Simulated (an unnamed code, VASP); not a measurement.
# Cross-check of CaSe between VASP and the unnamed code, part 2 of 2

Wanted: the spread between two codes on one cell, functional and k mesh. The cell is taken from a series of VASP runs on this material, whose earlier steps may have relaxed, scaled or displaced it; both programs get it as it stands. Other levels of theory on this material are compared in a session of their own.

VASP 6.6.1 and the unnamed code.

So far. Step 3 (VASP: band structure, PBE): The run ends at a pressure of 0.55 GPa.

**5. VASP: band structure, LDA**

Level of this step: LDA; plane waves and PAW (Se, Ca_sv) (VASP).

Levels along a path test the potential and the projectors away from the mesh points. The cell compared in this pair holds 48.79 Å³, against 52.41 Å³ for the pair before.

INCAR reads:

```
SYSTEM = CaSe
PREC = Accurate
ENCUT = 350
EDIFF = 1E-06
NELM = 100
ISMEAR = 0
SIGMA = 0.03
LREAL = .FALSE.
ALGO = Normal
GGA = CA
NBANDS = 20
LORBIT = 11
LWAVE = .FALSE.
LCHARG = .FALSE.
KPAR = 4
LASPH = .TRUE.
```

POSCAR reads:

```
CaSe
1.0
    0.0000000000      2.9003081780      2.9003081780
    2.9003081780      0.0000000000      2.9003081780
    2.9003081780      2.9003081780      0.0000000000
Se Ca
1 1
Direct
    0.5000000000      0.5000000000      0.5000000000
    0.0000000000      0.0000000000      0.0000000000
```

KPOINTS reads:

```
Automatic mesh
0
Gamma
6 6 6
0 0 0
```

KPOINTS_OPT reads:

```
Line mode
10
Line-mode
Reciprocal
  0.00000000   0.00000000   0.00000000 GAMMA
  0.50000000   0.00000000   0.50000000 X

  0.50000000   0.00000000   0.50000000 X
  0.50000000   0.25000000   0.75000000 W

  0.50000000   0.25000000   0.75000000 W
  0.37500000   0.37500000   0.75000000 K

  0.37500000   0.37500000   0.75000000 K
  0.00000000   0.00000000   0.00000000 GAMMA

  0.00000000   0.00000000   0.00000000 GAMMA
  0.50000000   0.50000000   0.50000000 L

  0.50000000   0.50000000   0.50000000 L
  0.62500000   0.25000000   0.62500000 U

  0.62500000   0.25000000   0.62500000 U
  0.50000000   0.25000000   0.75000000 W

  0.50000000   0.25000000   0.75000000 W
  0.50000000   0.50000000   0.50000000 L

  0.50000000   0.50000000   0.50000000 L
  0.37500000   0.37500000   0.75000000 K

  0.62500000   0.25000000   0.62500000 U
  0.50000000   0.00000000   0.50000000 X
```

Potentials, in the order of the species: Se and Ca_sv (LDA family, release 64).

On the command line:

```sh
> mpirun -np 4 vasp_std
```

Numbers of over 12 decimals in the logs are rounded to 6 here.

The log of the run:

```text
[banner, memory and clock lines left out]
running    4 mpi-ranks, on    1 nodes
[...]
LDA part: xc-table for (Slater(with rela. corr.)+CA(PZ))
 , standard interpolation
 POSCAR, INCAR and KPOINTS ok, starting setup
[...]
entering main loop
       N       E                     dE             d eps       ncg     rms          rms(c)
DAV:   1     0.905538440655E+02    0.90554E+02   -0.57271E+03   640   0.551E+02
DAV:   2    -0.717679981311E+01   -0.97731E+02   -0.91689E+02   752   0.172E+02
DAV:   3    -0.106551822829E+02   -0.34784E+01   -0.34429E+01   760   0.314E+01
DAV:   4    -0.107772627848E+02   -0.12208E+00   -0.12192E+00   924   0.525E+00
[...]
DAV:  10    -0.105851512060E+02   -0.11844E-04   -0.81762E-05   792   0.463E-02    0.261E-02
DAV:  11    -0.105851486751E+02    0.25309E-05   -0.76974E-06   776   0.187E-02    0.778E-03
DAV:  12    -0.105851482389E+02    0.43623E-06   -0.13758E-06   692   0.533E-03
   1 F= -.10585148E+02 E0= -.10585148E+02  d E =-.314298E-45
 Start KPOINTS_OPT (optional k-point list driver)
k-point batch [1-16\100]
       N       E                     dE             ncg
DAV:   1    -0.137863008060E+04   -0.61975E+04      640
DAV:   2    -0.293443899779E+04   -0.15558E+04      756
DAV:   3    -0.299273169321E+04   -0.58293E+02      864
DAV:   4    -0.299450095803E+04   -0.17693E+01      860
DAV:   5    -0.299451044693E+04   -0.94889E-02      812
DAV:   6    -0.299451052267E+04   -0.75742E-04      848
DAV:   7    -0.299451052307E+04   -0.40520E-06      684
[...]
k-point batch [97-100\100]
       N       E                     dE             ncg
DAV:   1     0.493310794192E+04   -0.21038E+04      168
DAV:   2     0.456832035248E+04   -0.36479E+03      196
DAV:   3     0.455605345223E+04   -0.12267E+02      224
DAV:   4     0.455575240720E+04   -0.30105E+00      208
DAV:   5     0.455575176864E+04   -0.63856E-03      224
DAV:   6     0.455575175967E+04   -0.89722E-05      200
DAV:   7     0.455575175965E+04   -0.15961E-07      192
```

Parts of OUTCAR (step 5):

```text
  Total       -0.0150942     -0.0150942     -0.0150942     -0.0000000     -0.0000000      0.0000000
  in kB       -0.4956298     -0.4956298     -0.4956298     -0.0000000     -0.0000000      0.0000000
  external PRESSURE =      -0.4956298 kB  Pullay stress =       0.0000000 kB

 POSITION                                       TOTAL-FORCE (eV/Angst)
 -----------------------------------------------------------------------------------
      2.90031      2.90031      2.90031        -0.000000      0.000000     -0.000000
      0.00000      0.00000      0.00000         0.000000     -0.000000      0.000000
 -----------------------------------------------------------------------------------
    total drift:                                0.000000      0.000000      0.000000

  FREE ENERGIE OF THE ION-ELECTRON SYSTEM (eV)
  ---------------------------------------------------
  free  energy   TOTEN  =       -10.5851482389 eV

  energy  without entropy=      -10.5851482389  energy(sigma->0) =      -10.58514824

[... 1 part as in an earlier step ...]

[... 2 further parts left out ...]
[key lines of the parts left out:]
E-fermi :   3.0764
```

The run ends at a pressure of -0.05 GPa.

**6. The unnamed code: band structure, LDA**

The same cell, functional (in two slightly different forms), mesh and smearing now go to the unnamed code, which takes its cutoff from its data sets.

The cell is taken from a series of VASP runs on this material, whose earlier steps may have relaxed, scaled or displaced it; both programs get it as it stands.

input.yaml reads:

```yaml
crystal:
  lattice:
    - [0.0, 2.900308178, 2.900308178]
    - [2.900308178, 0.0, 2.900308178]
    - [2.900308178, 2.900308178, 0.0]
  atoms:
    - { symbol: Se, position: [0.5, 0.5, 0.5] }
    - { symbol: Ca, position: [0.0, 0.0, 0.0] }
hamiltonian:
  xc: lda
  pseudopotentials: { kind: paw }
kpoints:
  mp_grid: { grid: [6, 6, 6] }
  band_path:
    path:
      - [0.0, 0.0, 0.0]
      - [0.16667, 0.0, 0.16667]
      - [0.33333, 0.0, 0.33333]
      - [0.5, 0.0, 0.5]
      - [0.5, 0.08333, 0.58333]
      - [0.5, 0.19444, 0.69444]
      - [0.5, 0.25, 0.75]
      - [0.45833, 0.29167, 0.75]
      - [0.40278, 0.34722, 0.75]
      - [0.375, 0.375, 0.75]
      - [0.20833, 0.20833, 0.41667]
      - [0.08333, 0.08333, 0.16667]
      - [0.0, 0.0, 0.0]
      - [0.22222, 0.22222, 0.22222]
      - [0.38889, 0.38889, 0.38889]
      - [0.51389, 0.47222, 0.51389]
      - [0.55556, 0.38889, 0.55556]
      - [0.61111, 0.27778, 0.61111]
      - [0.61111, 0.25, 0.63889]
      - [0.56944, 0.25, 0.68056]
      - [0.51389, 0.25, 0.73611]
      - [0.5, 0.27778, 0.72222]
      - [0.5, 0.38889, 0.61111]
      - [0.5, 0.47222, 0.52778]
      - [0.48611, 0.48611, 0.52778]
      - [0.43056, 0.43056, 0.63889]
      - [0.38889, 0.38889, 0.72222]
      - [0.59722, 0.19444, 0.59722]
      - [0.55556, 0.11111, 0.55556]
      - [0.5, 0.0, 0.5]
    npoints: 1
scf:
  occupations: { method: gaussian, width: 0.03 }
  n_extra_bands: 7
output:
  forces: true
  stress: true
  eigenvalues: true
```

On the command line:

```sh
> dft run input.yaml --threads 2 --pin off --max-ram 4608MiB --backend cpu --events-out ev --progress --plain --runs-dir out
```

The log of the run:

```text
[...]
Crystal: 2 atoms, lattice volume = 48.794 Å³
Basis set: ecut = 420 eV, 941 PW (Γ)
Bands: 20, of which v1, the nominal top of the filled ones, is band 13 counted from 1 (12 counted from 0)
Symmetry: 48 space group operations
[...]
k-points: 16 of 216
[...]
k-point 0: bands = [... 9 lower, -4.5688, 7.5089, 7.5089, 7.5089, 10.9213, 11.0340, 11.0340, 11.0340, ... 3 higher]
  k-point 1: bands = [... 9 lower, -4.3818, 6.2149, 7.0588, 7.0588, 11.0121, 11.4216, 11.4216, 12.4380, ... 3 higher]
  k-point 2: bands = [... 9 lower, -3.9752, 4.5974, 6.4132, 6.4132, 11.3469, 12.3122, 12.3122, 13.7238, ... 3 higher]
  k-point 15: bands = [... 9 lower, -3.8416, 5.0584, 5.7947, 5.8552, 10.6521, 12.7077, 12.8337, 13.4083, ... 3 higher]
[key lines of the parts left out:]
SCF converged after 6 iterations
Free energy (F): -7160.090401 eV
Fermi energy:    8.372573 eV
P = ⅓ Tr σ = -0.2653 GPa (-2.653 kbar)
```

It took 1 s on 2 threads of Arm Neoverse V1, shared host; peak memory 0.28 GiB.

**7. Comparison**

What differs besides the data sets and the points named for the pairs above, as far as they apply: the two LDA forms differ slightly; VASP's log shows a relativistic correction to its local exchange, the unnamed code's none. Total energies have different zeros and are not compared.

The two programs side by side:

```tsv
quantity	unnamed code	VASP	difference
pressure (GPa)	-0.27	-0.05	-0.22
gap over the path points (eV)	1.727	1.708	+0.019
```

Levels at points of the path, from each program's valence-band top (eV; 3 filled, then empty):

```tsv
k (reciprocal lattice)	unnamed code	VASP
0.000 0.000 0.000	0.00 0.00 0.00 3.41 3.52 3.52	0.00 0.00 0.00 3.43 3.51 3.51
0.167 0.000 0.167	-1.57 -0.41 -0.41 2.93 4.11 4.38	-1.58 -0.41 -0.41 2.92 4.12 4.37
0.333 0.000 0.333	-2.65 -0.86 -0.86 2.07 4.80 4.96	-2.66 -0.86 -0.86 2.05 4.79 4.96
0.500 0.000 0.500	-2.69 -1.00 -1.00 1.73 5.03 5.11	-2.70 -1.00 -1.00 1.71 5.02 5.11
0.500 0.083 0.583	-2.63 -1.25 -1.24 2.16 5.10 5.63	-2.64 -1.25 -1.24 2.14 5.09 5.63
0.500 0.194 0.694	-2.36 -1.87 -1.75 3.53 5.02 5.23	-2.37 -1.87 -1.76 3.52 5.02 5.23
0.500 0.250 0.750	-2.14 -2.14 -1.84 4.30 4.30 5.27	-2.15 -2.15 -1.85 4.30 4.30 5.26
0.458 0.292 0.750	-2.30 -2.13 -1.64 3.73 4.87 5.35	-2.30 -2.13 -1.64 3.72 4.86 5.35
0.403 0.347 0.750	-2.41 -2.22 -1.28 3.17 5.50 5.68	-2.42 -2.23 -1.28 3.16 5.49 5.67
0.375 0.375 0.750	-2.42 -2.23 -1.22 3.09 5.71 5.74	-2.43 -2.24 -1.23 3.08 5.71 5.74
```

Among the levels compared at these points, filled levels agree within 11 meV and empty ones within 20 meV.

**8. VASP: band structure, r2SCAN, spin-orbit coupling**

Levels along a path test the potential and the projectors away from the mesh points. The cell compared in this pair holds 52.41 Å³, against 48.79 Å³ for the pair before.

INCAR reads:

```
SYSTEM = CaSe
PREC = Accurate
ENCUT = 350
EDIFF = 1E-06
NELM = 100
ISMEAR = 0
SIGMA = 0.03
LREAL = .FALSE.
ALGO = Normal
METAGGA = R2SCAN
LASPH = .TRUE.
LNONCOLLINEAR = .TRUE.
MAGMOM = 0 0 0 0 0 0
NBANDS = 28
GGA_COMPAT = .FALSE.
LSORBIT = .TRUE.
LORBIT = 11
LWAVE = .FALSE.
LCHARG = .FALSE.
KPAR = 4
```

POSCAR reads:

```
CaSe
1.0
    0.0000000000      2.9702381052      2.9702381052
    2.9702381052      0.0000000000      2.9702381052
    2.9702381052      2.9702381052      0.0000000000
Se Ca
1 1
Direct
    0.5000000000      0.5000000000      0.5000000000
    0.0000000000      0.0000000000      0.0000000000
```

KPOINTS is that of step 5.

KPOINTS_OPT is that of step 5.

PAW data sets: Se and Ca_sv (PBE family, release 64).

On the command line:

```sh
> mpirun -np 4 vasp_ncl
```

The log of the run:

```text
[banner, memory and clock lines left out]
running    4 mpi-ranks, on    1 nodes
[...]
|                                                                             |
|               ----> ADVICE to this user running VASP <----                  |
|                                                                             |
|     You enforced a specific xc type in the INCAR file but a different       |
|     [... a line on the potential file left out ...]
|     I HOPE YOU KNOW WHAT YOU ARE DOING!                                     |
|                                                                             |

 LDA part: xc-table for (None), standard interpolation
 POSCAR, INCAR and KPOINTS ok, starting setup
[...]
entering main loop
       N       E                     dE             d eps       ncg     rms          rms(c)
DAV:   1     0.941412657871E+02    0.94141E+02   -0.60778E+03   904   0.811E+02
DAV:   2    -0.215406451816E+02   -0.11568E+03   -0.11082E+03  1040   0.261E+02
[...]
DAV:  13    -0.259974227073E+02   -0.24010E-05   -0.40837E-06  1068   0.177E-02    0.131E-03
DAV:  14    -0.259974228670E+02   -0.15973E-06   -0.85818E-08   500   0.249E-03
   1 F= -.25997423E+02 E0= -.25997423E+02  d E =-.511582E-31  mag=    -0.0000    -0.0000    -0.0000
 Start KPOINTS_OPT (optional k-point list driver)
k-point batch [1-16\100]
       N       E                     dE             ncg
DAV:   1    -0.140179253371E+04   -0.59227E+04      896
DAV:   2    -0.322524142099E+04   -0.18234E+04     1084
DAV:   3    -0.332939255176E+04   -0.10415E+03     1348
DAV:   4    -0.333322327884E+04   -0.38307E+01     1264
DAV:   5    -0.333330964204E+04   -0.86363E-01     1200
DAV:   6    -0.333331002960E+04   -0.38757E-03     1140
DAV:   7    -0.333331003778E+04   -0.81778E-05     1220
DAV:   8    -0.333331003794E+04   -0.15849E-06      860
[...]
k-point batch [97-100\100]
       N       E                     dE             ncg
DAV:   1     0.472674366201E+04   -0.21741E+04      224
DAV:   2     0.428411374397E+04   -0.44263E+03      276
DAV:   3     0.426044670956E+04   -0.23667E+02      324
DAV:   4     0.425984613220E+04   -0.60058E+00      316
DAV:   5     0.425983306921E+04   -0.13063E-01      288
DAV:   6     0.425983301826E+04   -0.50952E-04      292
DAV:   7     0.425983301762E+04   -0.64190E-06      264
```

OUTCAR, selected parts (step 8):

```text
  Total        0.0105696      0.0105696      0.0105696      0.0000000     -0.0000000      0.0000000
  in kB        0.3231203      0.3231203      0.3231203      0.0000000     -0.0000000      0.0000000
  external PRESSURE =       0.3231203 kB  Pullay stress =       0.0000000 kB

 POSITION                                       TOTAL-FORCE (eV/Angst)
 -----------------------------------------------------------------------------------
      2.97024      2.97024      2.97024        -0.000000      0.000000     -0.000000
      0.00000      0.00000      0.00000         0.000000     -0.000000      0.000000
 -----------------------------------------------------------------------------------
    total drift:                               -0.000000      0.000000      0.000000

  FREE ENERGIE OF THE ION-ELECTRON SYSTEM (eV)
  ---------------------------------------------------
  free  energy   TOTEN  =       -25.9974228670 eV

  energy  without entropy=      -25.9974228670  energy(sigma->0) =      -25.99742287

 magnetization (x)
# of ion       s       p       d       tot
------------------------------------------
    1        0.000   0.000  -0.000   0.000
    2        0.000   0.000   0.000   0.000
--------------------------------------------------
tot          0.000   0.000  -0.000   0.000

 magnetization (y)
# of ion       s       p       d       tot
------------------------------------------
    1        0.000   0.000   0.000   0.000
    2       -0.000   0.000   0.000  -0.000
--------------------------------------------------
tot         -0.000   0.000   0.000  -0.000

 magnetization (z)
# of ion       s       p       d       tot
------------------------------------------
    1       -0.000   0.000  -0.000  -0.000
    2        0.000   0.000   0.000   0.000
--------------------------------------------------
tot          0.000   0.000   0.000   0.000

[... 1 part as in an earlier step ...]

[... 2 further parts left out ...]
[key lines of the parts left out:]
E-fermi :   2.4663
```

The run ends at a pressure of 0.03 GPa.

**9. The unnamed code: band structure, r2SCAN, spin-orbit coupling**

The same cell, functional, mesh and smearing now go to the unnamed code, which takes its cutoff from its data sets.

The cell is taken from a series of VASP runs on this material, whose earlier steps may have relaxed, scaled or displaced it; both programs get it as it stands.

Changes to input.yaml since step 6:

```diff
@@ -2,5 +2,5 @@
   lattice:
-    - [0.0, 2.900308178, 2.900308178]
-    - [2.900308178, 0.0, 2.900308178]
-    - [2.900308178, 2.900308178, 0.0]
+    - [0.0, 2.9702381052, 2.9702381052]
+    - [2.9702381052, 0.0, 2.9702381052]
+    - [2.9702381052, 2.9702381052, 0.0]
   atoms:
@@ -9,4 +9,7 @@
 hamiltonian:
-  xc: lda
-  pseudopotentials: { kind: paw }
+  xc: r2scan
+  pseudopotentials: { kind: paw_fr }
+magnetization:
+  noncollinear: true
+  spin_orbit: true
 kpoints:
@@ -48,3 +51,3 @@
   occupations: { method: gaussian, width: 0.03 }
-  n_extra_bands: 7
+  n_extra_bands: 14
 output:
```

On the command line:

```sh
> dft run input.yaml --threads 2 --pin off --max-ram 4608MiB --backend cpu --events-out ev --progress --plain --runs-dir out
```

The log of the run:

```text
[...]
non-collinear run that drives no moment, with spin-orbit: no starting moment large enough to seed its density (crystal.atoms[].spin), no starting occupations that ask for one, no magnetisation constraint and no magnetic field, so the semilocal B_xc is pinned to zero
Crystal: 2 atoms, lattice volume = 52.409 Å³
[...]
k-point 1: bands = [... 22 lower, 6.2130, 6.2130, 6.4189, 6.4189, 10.8671, 10.8671, 11.2561, 11.2561, ... 10 higher]
  k-point 2: bands = [... 22 lower, 5.6399, 5.6399, 5.8428, 5.8428, 11.1803, 11.1803, 12.0994, 12.0994, ... 10 higher]
  k-point 15: bands = [... 22 lower, 5.0643, 5.0643, 5.2542, 5.2542, 10.4822, 10.4822, 12.4528, 12.4528, ... 10 higher]
[key lines of the parts left out:]
SCF converged after 8 iterations
Magnetization: |M| = 0.0000 μB,  M = (+0.0000, +0.0000, +0.0000) μB
Free energy (F): -7300.579170 eV
Fermi energy:    7.995900 eV
P = ⅓ Tr σ = -0.1453 GPa (-1.453 kbar)
```

Elapsed: 16 s, on 2 threads; peak memory 0.61 GiB.

**10. Differences**

What differs besides the data sets and the points named for the pairs above, as far as they apply: spin-orbit coupling enters by fully relativistic files in the unnamed code and inside the spheres in VASP; VASP keeps PBE cores, the unnamed code makes them for the functional; the data sets hold 26 valence electrons in the unnamed code (fully relativistic PAW (standard-fr) files) and 16 in VASP; the cutoff is 500 eV in the unnamed code and 350 eV in VASP. Total energies have different zeros and are not compared.

Both answers:

```tsv
quantity	unnamed code	VASP	difference
pressure (GPa)	-0.15	0.03	-0.18
gap over the path points (eV)	2.392	2.392	0.000
```

Levels at points of the path, from each program's valence-band top (eV; 6 filled, then empty):

```tsv
k (reciprocal lattice)	unnamed code	VASP
0.000 0.000 0.000	-0.40 -0.40 0.00 0.00 0.00 0.00 3.94 3.94 4.09 4.09 4.09 4.09	-0.40 -0.40 0.00 0.00 0.00 0.00 3.94 3.94 4.10 4.10 4.10 4.10
0.167 0.000 0.167	-1.53 -1.53 -0.58 -0.58 -0.36 -0.36 3.54 3.54 4.61 4.61 4.86 4.86	-1.53 -1.53 -0.58 -0.58 -0.36 -0.36 3.55 3.55 4.60 4.60 4.86 4.86
0.333 0.000 0.333	-2.56 -2.56 -1.03 -1.03 -0.81 -0.81 2.72 2.72 5.25 5.25 5.43 5.43	-2.56 -2.56 -1.03 -1.03 -0.81 -0.81 2.72 2.72 5.25 5.25 5.42 5.42
0.500 0.000 0.500	-2.66 -2.66 -1.18 -1.18 -0.96 -0.96 2.39 2.39 5.46 5.46 5.62 5.62	-2.65 -2.65 -1.18 -1.18 -0.95 -0.95 2.39 2.39 5.46 5.46 5.62 5.62
0.500 0.083 0.583	-2.60 -2.60 -1.37 -1.37 -1.16 -1.16 2.77 2.77 5.55 5.55 6.08 6.08	-2.59 -2.59 -1.36 -1.36 -1.16 -1.16 2.77 2.77 5.55 5.55 6.08 6.08
0.500 0.194 0.694	-2.34 -2.34 -1.85 -1.85 -1.65 -1.65 4.05 4.05 5.48 5.48 5.69 5.69	-2.34 -2.34 -1.85 -1.85 -1.65 -1.65 4.05 4.05 5.49 5.49 5.69 5.69
0.500 0.250 0.750	-2.21 -2.21 -2.02 -2.02 -1.73 -1.73 4.77 4.77 4.81 4.81 5.72 5.72	-2.21 -2.21 -2.01 -2.01 -1.73 -1.73 4.78 4.78 4.82 4.82 5.73 5.73
0.458 0.292 0.750	-2.30 -2.30 -2.04 -2.04 -1.57 -1.57 4.25 4.25 5.33 5.33 5.80 5.80	-2.29 -2.29 -2.03 -2.03 -1.57 -1.57 4.25 4.25 5.34 5.34 5.80 5.80
0.403 0.347 0.750	-2.40 -2.40 -2.11 -2.11 -1.27 -1.27 3.73 3.73 5.93 5.93 6.09 6.09	-2.39 -2.39 -2.11 -2.11 -1.27 -1.27 3.73 3.73 5.94 5.94 6.09 6.09
0.375 0.375 0.750	-2.41 -2.41 -2.12 -2.12 -1.22 -1.22 3.66 3.66 6.13 6.13 6.15 6.15	-2.41 -2.41 -2.12 -2.12 -1.22 -1.22 3.66 3.66 6.14 6.14 6.16 6.16
```

Among the levels compared at these points, filled levels agree within 4 meV and empty ones within 16 meV.

**11. Results**

```json
{
  "difference in gap over the path points (band structure, PBE)": "0.0099 eV",
  "difference in gap over the path points (band structure, LDA)": "0.019 eV",
  "difference in gap over the path points (band structure, r2SCAN, spin-orbit coupling)": "2.0e-4 eV"
}
```

**Reading.** The difference in gap over the path points is 0.019 eV (band structure, LDA), within the 0.08 eV picked in this series as the mark of a large difference. 6 further runs of this series are not shown here. How closely two codes agree says nothing of how well the functional describes the real material.

[Lines on the potential files, build, host, timing and source positions are cut from VASP's logs without a mark.]

[Logs are printed without paths, hosts, clocks, repeated set-up lines and the standing remarks that a program may print on its own settings, such as how far it seeks lower states.]

[Hosts, paths, dates, database ids (printed as entryN), source tags and the programs' standing remarks are cut or masked in the printed files.]
